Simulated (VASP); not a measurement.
# ZnSe (P1) in VASP: single point with PBEsol

Aim: the single point of ZnSe with PBEsol.

All numbers are computed with VASP 6.6.1; they aren't measurements. Logs are shortened: lines on timing, memory, paths and dates and some standing lists are left out, and cuts for length are marked.

### Step 1. The cell of the first run

The typed cell holds 2 atoms: a = 4.008 Å, b = 4.008 Å, c = 4.008 Å, α = 60.00°, β = 60.00°, γ = 60.00°.

### Step 2. Single point, PBEsol (one atom moved)

Input file INCAR:

```
SYSTEM = ZnSe
  ALGO = Fast
  EDIFF = 1E-6
  ENCUT = 520
  GGA = PS
  ISIF = 2
  ISMEAR = 0
  LASPH = .TRUE.
  LCHARG = .FALSE.
  LREAL = .FALSE.
  LWAVE = .FALSE.
  NBANDS = 16
  NELM = 100
  PREC = Accurate
  SIGMA = 0.02
```

Input file KPOINTS:

```
k-points
0
G
  8 8 8
  0 0 0
```

Input file POSCAR:

```
ZnSe
1.0
    0.0000000000      2.8338000000      2.8338000000
    2.8338000000      0.0000000000      2.8338000000
    2.8338000000      2.8338000000      0.0000000000
Zn Se
1 1
Direct
   -0.0407385842      0.0309707813      0.0910385348
    0.7500000000      0.7500000000      0.7500000000
```

Potentials or basis: VASP PAW PBE potentials, release 64 (Zn, Se).

On the command line:

```bash
> cat potpaw_PBE.64/Zn/POTCAR potpaw_PBE.64/Se/POTCAR > POTCAR
> mpirun -np 1 vasp_std > vasp.out
```

OUTCAR:

```text
SYSTEM = ZnSe
   EDIFF = 1E-6
   ENCUT = 520
   GGA = PS
   ISIF = 2
   ISMEAR = 0
   LASPH = .TRUE.
   LREAL = .FALSE.
   NELM = 100
   PREC = Accurate

 ion  position               nearest neighbor table
   1  0.959  0.031  0.091-   2 2.17   2 2.38   2 2.61   2 2.73
   2  0.750  0.750  0.750-   1 2.17   1 2.38   1 2.61   1 2.73

  LATTYP: Found a face centered cubic cell.
 ALAT       =     5.6676000000

  Lattice vectors:

 A1 = (   0.0000000000,   2.8338000000,   2.8338000000)
 A2 = (   2.8338000000,   0.0000000000,   2.8338000000)
 A3 = (   2.8338000000,   2.8338000000,   0.0000000000)

Analysis of symmetry for initial positions (statically):
=====================================================================
 Subroutine PRICEL returns:
 Original cell was already a primitive cell.

 Routine SETGRP: Setting up the symmetry group for a
 face centered cubic supercell.

 Subroutine GETGRP returns: Found  1 space group operations
 (whereof  1 operations were pure point group operations)
 out of a pool of 48 trial point group operations.

The static configuration has the point symmetry C_1 .

Analysis of symmetry for dynamics (positions and initial velocities):
=====================================================================
 Subroutine PRICEL returns:
 Original cell was already a primitive cell.

 Routine SETGRP: Setting up the symmetry group for a
 face centered cubic supercell.

 Subroutine GETGRP returns: Found  1 space group operations
 (whereof  1 operations were pure point group operations)
 out of a pool of 48 trial point group operations.

The dynamic configuration has the point symmetry C_1 .

 Subroutine INISYM returns: Found  1 space group operations
 (whereof  1 operations are pure point group operations),
 and found     1 'primitive' translations

----------------------------------------------------------------------------------------

                                     Primitive cell

  volume of cell :      45.5132

  direct lattice vectors                    reciprocal lattice vectors
     0.000000000  2.833800000  2.833800000    -0.176441527  0.176441527  0.176441527
     2.833800000  0.000000000  2.833800000     0.176441527 -0.176441527  0.176441527
     2.833800000  2.833800000  0.000000000     0.176441527  0.176441527 -0.176441527

  length of vectors
     4.007598393  4.007598393  4.007598393     0.305605690  0.305605690  0.305605690

  position of ions in fractional coordinates (direct lattice)
     0.959261416  0.030970781  0.091038535
     0.750000000  0.750000000  0.750000000

  ion indices of the primitive-cell ions
   primitive index   ion index
                 1           1
                 2           2

----------------------------------------------------------------------------------------

 KPOINTS: k-points

Automatic generation of k-mesh.
 Grid dimensions read from file:
 generate k-points for:    8    8    8

 Generating k-lattice:

  Cartesian coordinates                     Fractional coordinates (reciprocal lattice)
    -0.022055191  0.022055191  0.022055191     0.125000000  0.000000000  0.000000000
     0.022055191 -0.022055191  0.022055191     0.000000000  0.125000000  0.000000000
     0.022055191  0.022055191 -0.022055191     0.000000000  0.000000000  0.125000000

  Length of vectors
     0.038200711  0.038200711  0.038200711

  Shift w.r.t. Gamma in fractional coordinates (k-lattice)
     0.000000000  0.000000000  0.000000000

 Subroutine IBZKPT returns following result:
 ===========================================

 Found    260 irreducible k-points:

 Following reciprocal coordinates:
            Coordinates               Weight
  0.000000  0.000000  0.000000      1.000000
  0.125000  0.000000  0.000000      2.000000
  0.000000  0.125000  0.000000      2.000000
  0.000000  0.000000  0.125000      2.000000
  0.125000  0.125000  0.125000      2.000000
  0.250000  0.000000  0.000000      2.000000
[... 16 lines left out ...]
  0.125000  0.000000  0.250000      2.000000
  0.125000  0.125000 -0.125000      2.000000
 [... further k-points ...]
   k-points           NKPTS =    260   k-points in BZ     NKDIM =    260   number of bands    NBANDS=     16
   number of dos      NEDOS =    301   number of ions     NIONS =      2
   total plane-waves  NPLWV =  27000
   dimension x,y,z NGX =    30 NGY =   30 NGZ =   30
   dimension x,y,z NGXF=    60 NGYF=   60 NGZF=   60
   ions per type =               1   1
   NGX,Y,Z   is equivalent  to a cutoff of  12.44, 12.44, 12.44 a.u.
   NGXF,Y,Z  is equivalent  to a cutoff of  24.89, 24.89, 24.89 a.u.
 SYSTEM =  ZnSe
   PREC   = accura    normal or accurate (medium, high low for compatibility)
   ISTART =      0    job   : 0-new  1-cont  2-samecut
   ICHARG =      2    charge: 1-file 2-atom 10-const
   ISPIN  =      1    spin polarized calculation?
   LNONCOLLINEAR =      F non collinear calculations
   LSORBIT =      F    spin-orbit coupling
   LASPH  =      T    aspherical Exc in radial PAW
   ENCUT  =  520.0 eV  38.22 Ry    6.18 a.u.   7.45  7.45  7.45*2*pi/ulx,y,z
   NELM   =    100;   NELMIN=  2; NELMDL= -5     # of ELM steps
   EDIFF  = 0.1E-05   stopping-criterion for ELM
   LREAL  =      F    real-space projection
   EDIFFG = 0.1E-04   stopping-criterion for IOM
   NSW    =      0    number of steps for IOM
   IBRION =     -1    ionic relax: 0-MD 1-quasi-New 2-CG
   NFREE  =      0    steps in history (QN), initial steepest desc. (CG)
   ISIF   =      2    stress and relaxation
   ISYM   =      2    0-nonsym 1-usesym 2-fastsym
   POTIM  = 0.5000    time-step for ionic-motion
   TEBEG  =    0.0;   TEEND  =   0.0 temperature during run
   PSTRESS=    0.0 pullay stress
   NELECT =      18.0000    total number of electrons
   NUPDOWN=      -1.0000    fix difference up-down
   EMIN   =  10.00;   EMAX   =-10.00  energy-range for DOS
   EFERMI =   0.00;   METHOD = LEGACY
   ISMEAR =     0;   SIGMA  =   0.02  broadening in eV -4-tet -1-fermi 0-gaus
   EFERMI_NEDOS =   21; number of points for ismear=-14 and -15
   IALGO  =     68    algorithm
   IMIX   =      4    mixing-type and parameters
     AMIX     =   0.40;   BMIX     =  1.00
     AMIX_MAG =   1.60;   BMIX_MAG =  1.00
  volume/ion in A,a.u.               =      22.76       153.57
  Fermi-wavevector in a.u.,A,eV,Ry     =   1.201673  2.270834 19.647073  1.444019
  Thomas-Fermi vector in A             =   2.337476
   LORBIT       =      0    0 simple, 1 ext, 2 COOP (PROOUT), +10 PAW based schemes
   GGA     = PS    functional components
   LHFCALC =     F    Hartree Fock is set to
   AEXX    =    0.0000 exact exchange contribution
   IVDW    =     0    specifies the selected vdW correction
   LEPSILON=     F    determine dielectric tensor
   LRPA    =     F    only Hartree local field effects (RPA)
 non-spin polarized calculation
 RMM-DIIS sequential band-by-band and
 Gauss-broadening in eV      SIGMA  =   0.02
  energy-cutoff  :      520.00
  volume of cell :       45.51
 maximum number of plane-waves:      1243
 NGX is ok and might be reduce to    30
   NGX = 15   NGY = 15   NGZ = 15

 number of electron      18.0000001 magnetization

 Free energy of the ion-electron system (eV)
  ---------------------------------------------------
  ext. energy  EPLUGINS =         0.00000000
  ---------------------------------------------------
  free energy    TOTEN  =        -6.34410043 eV

  energy without entropy =       -6.34410043  energy(sigma->0) =       -6.34410043

 E-fermi :   1.8256     XC(G=0):  -9.5208

 val. band max:        1.6721419234   @ k =   0.0000   0.0000   0.0000
 cond. band min:       2.7360827580   @ k =   0.0000   0.0000   0.0000
 fundamental gap:      1.0639408346
 Fermi energy:         1.8256414114

 k-point     1 :       0.0000    0.0000    0.0000
  band No.  band energies     occupation
      1     -11.9303      2.00000
      2      -5.5002      2.00000
      3      -5.3039      2.00000
      4      -5.1173      2.00000
      5      -4.9298      2.00000
      6      -4.8957      2.00000
[... 8 lines left out ...]
     15      12.8340      0.00000
     16      12.8819      0.00000

 k-point     2 :       0.1250    0.0000    0.0000
  band No.  band energies     occupation
      1     -11.8361      2.00000
      2      -5.4823      2.00000
      3      -5.2964      2.00000
      4      -5.1139      2.00000
      5      -4.9305      2.00000
      6      -4.8917      2.00000
[... 8 lines left out ...]
     15      12.1439      0.00000
     16      12.4252      0.00000

 k-point     3 :       0.0000    0.1250    0.0000
  band No.  band energies     occupation
      1     -11.8252      2.00000
      2      -5.5001      2.00000
      3      -5.2742      2.00000
      4      -5.1173      2.00000
      5      -4.9252      2.00000
      6      -4.8991      2.00000
[... 8 lines left out ...]
     15      11.9747      0.00000
     16      12.3467      0.00000

 k-point     4 :       0.0000    0.0000    0.1250
  band No.  band energies     occupation
      1     -11.8189      2.00000
      2      -5.5094      2.00000
      3      -5.2619      2.00000
      4      -5.0981      2.00000
      5      -4.9374      2.00000
      6      -4.9019      2.00000
[... 8 lines left out ...]
     15      11.8701      0.00000
     16      12.2305      0.00000
[... 324 lines left out ...]
 k-point    22 :       0.0000    0.2500    0.1250
  band No.  band energies     occupation
      1     -11.5977      2.00000
      2      -5.4637      2.00000
      3      -5.2549      2.00000
      4      -5.0930      2.00000
      5      -4.9128      2.00000
      6      -4.8955      2.00000
[... 8 lines left out ...]
     15      13.0533      0.00000
     16      13.6361      0.00000

 k-point    23 :       0.1250    0.0000    0.2500
  band No.  band energies     occupation
      1     -11.5594      2.00000
      2      -5.5040      2.00000
      3      -5.1916      2.00000
      4      -5.0686      2.00000
      5      -4.9433      2.00000
      6      -4.9024      2.00000
[... 8 lines left out ...]
     15      12.5835      0.00000
     16      13.4712      0.00000

 k-point    24 :       0.1250    0.1250   -0.1250
  band No.  band energies     occupation
      1     -11.5540      2.00000
      2      -5.5028      2.00000
      3      -5.1628      2.00000
      4      -5.0959      2.00000
      5      -4.9445      2.00000
      6      -4.9006      2.00000
[... 8 lines left out ...]
     15      12.5065      0.00000
     16      13.3286      0.00000

 [... further k-points ...]

------------------------ aborting loop because EDIFF is reached ----------------------------------------

  FORCE on cell =-STRESS in cart. coord.  units (eV):
  Direction    XX          YY          ZZ          XY          YZ          ZX
  --------------------------------------------------------------------------------------
  -------------------------------------------------------------------------------------
  Total        0.3598823      1.0977327      1.3554966      1.1019054     -2.2015190     -1.2295052
  in kB       12.6687426     38.6428912     47.7168126     38.7897780    -77.4988823    -43.2816073
  external PRESSURE =      33.0094821 kB  Pullay stress =       0.0000000 kB

 VOLUME and BASIS-vectors are now :
 -----------------------------------------------------------------------------
  energy-cutoff  :      520.00
  volume of cell :       45.51
      direct lattice vectors                 reciprocal lattice vectors
     0.000000000  2.833800000  2.833800000    -0.176441527  0.176441527  0.176441527
     2.833800000  0.000000000  2.833800000     0.176441527 -0.176441527  0.176441527
     2.833800000  2.833800000  0.000000000     0.176441527  0.176441527 -0.176441527

 POSITION                                       TOTAL-FORCE (eV/Angst)
 -----------------------------------------------------------------------------------
      0.34575      2.97634      2.80612        -2.004551     -1.305305      1.298950
      4.25070      4.25070      4.25070         2.004551      1.305305     -1.298950
 -----------------------------------------------------------------------------------
    total drift:                               -0.000081     -0.000009      0.000254

  FREE ENERGIE OF THE ION-ELECTRON SYSTEM (eV)
  ---------------------------------------------------
  free  energy   TOTEN  =        -6.3441004326 eV

  energy  without entropy=       -6.3441004326  energy(sigma->0) =       -6.34410043
```

Wall time 82 s (1 thread of Intel Xeon 6975P-C (Granite Rapids), shared host); peak memory 0.31 GiB.

What came out:

```
Free energy            : -6.3441 eV
Pressure               : 3.3 GPa
Largest force          : 2.722 eV/Å
Band gap on the k mesh : 1.06 eV, direct
```

Forces in eV/Å, atoms in the order of the input:
```
Zn  -2.005 -1.305  1.299
Se   2.005  1.305 -1.299
```

Caveat: the PAW data sets were made with another functional, which shifts forces and pressure a little.
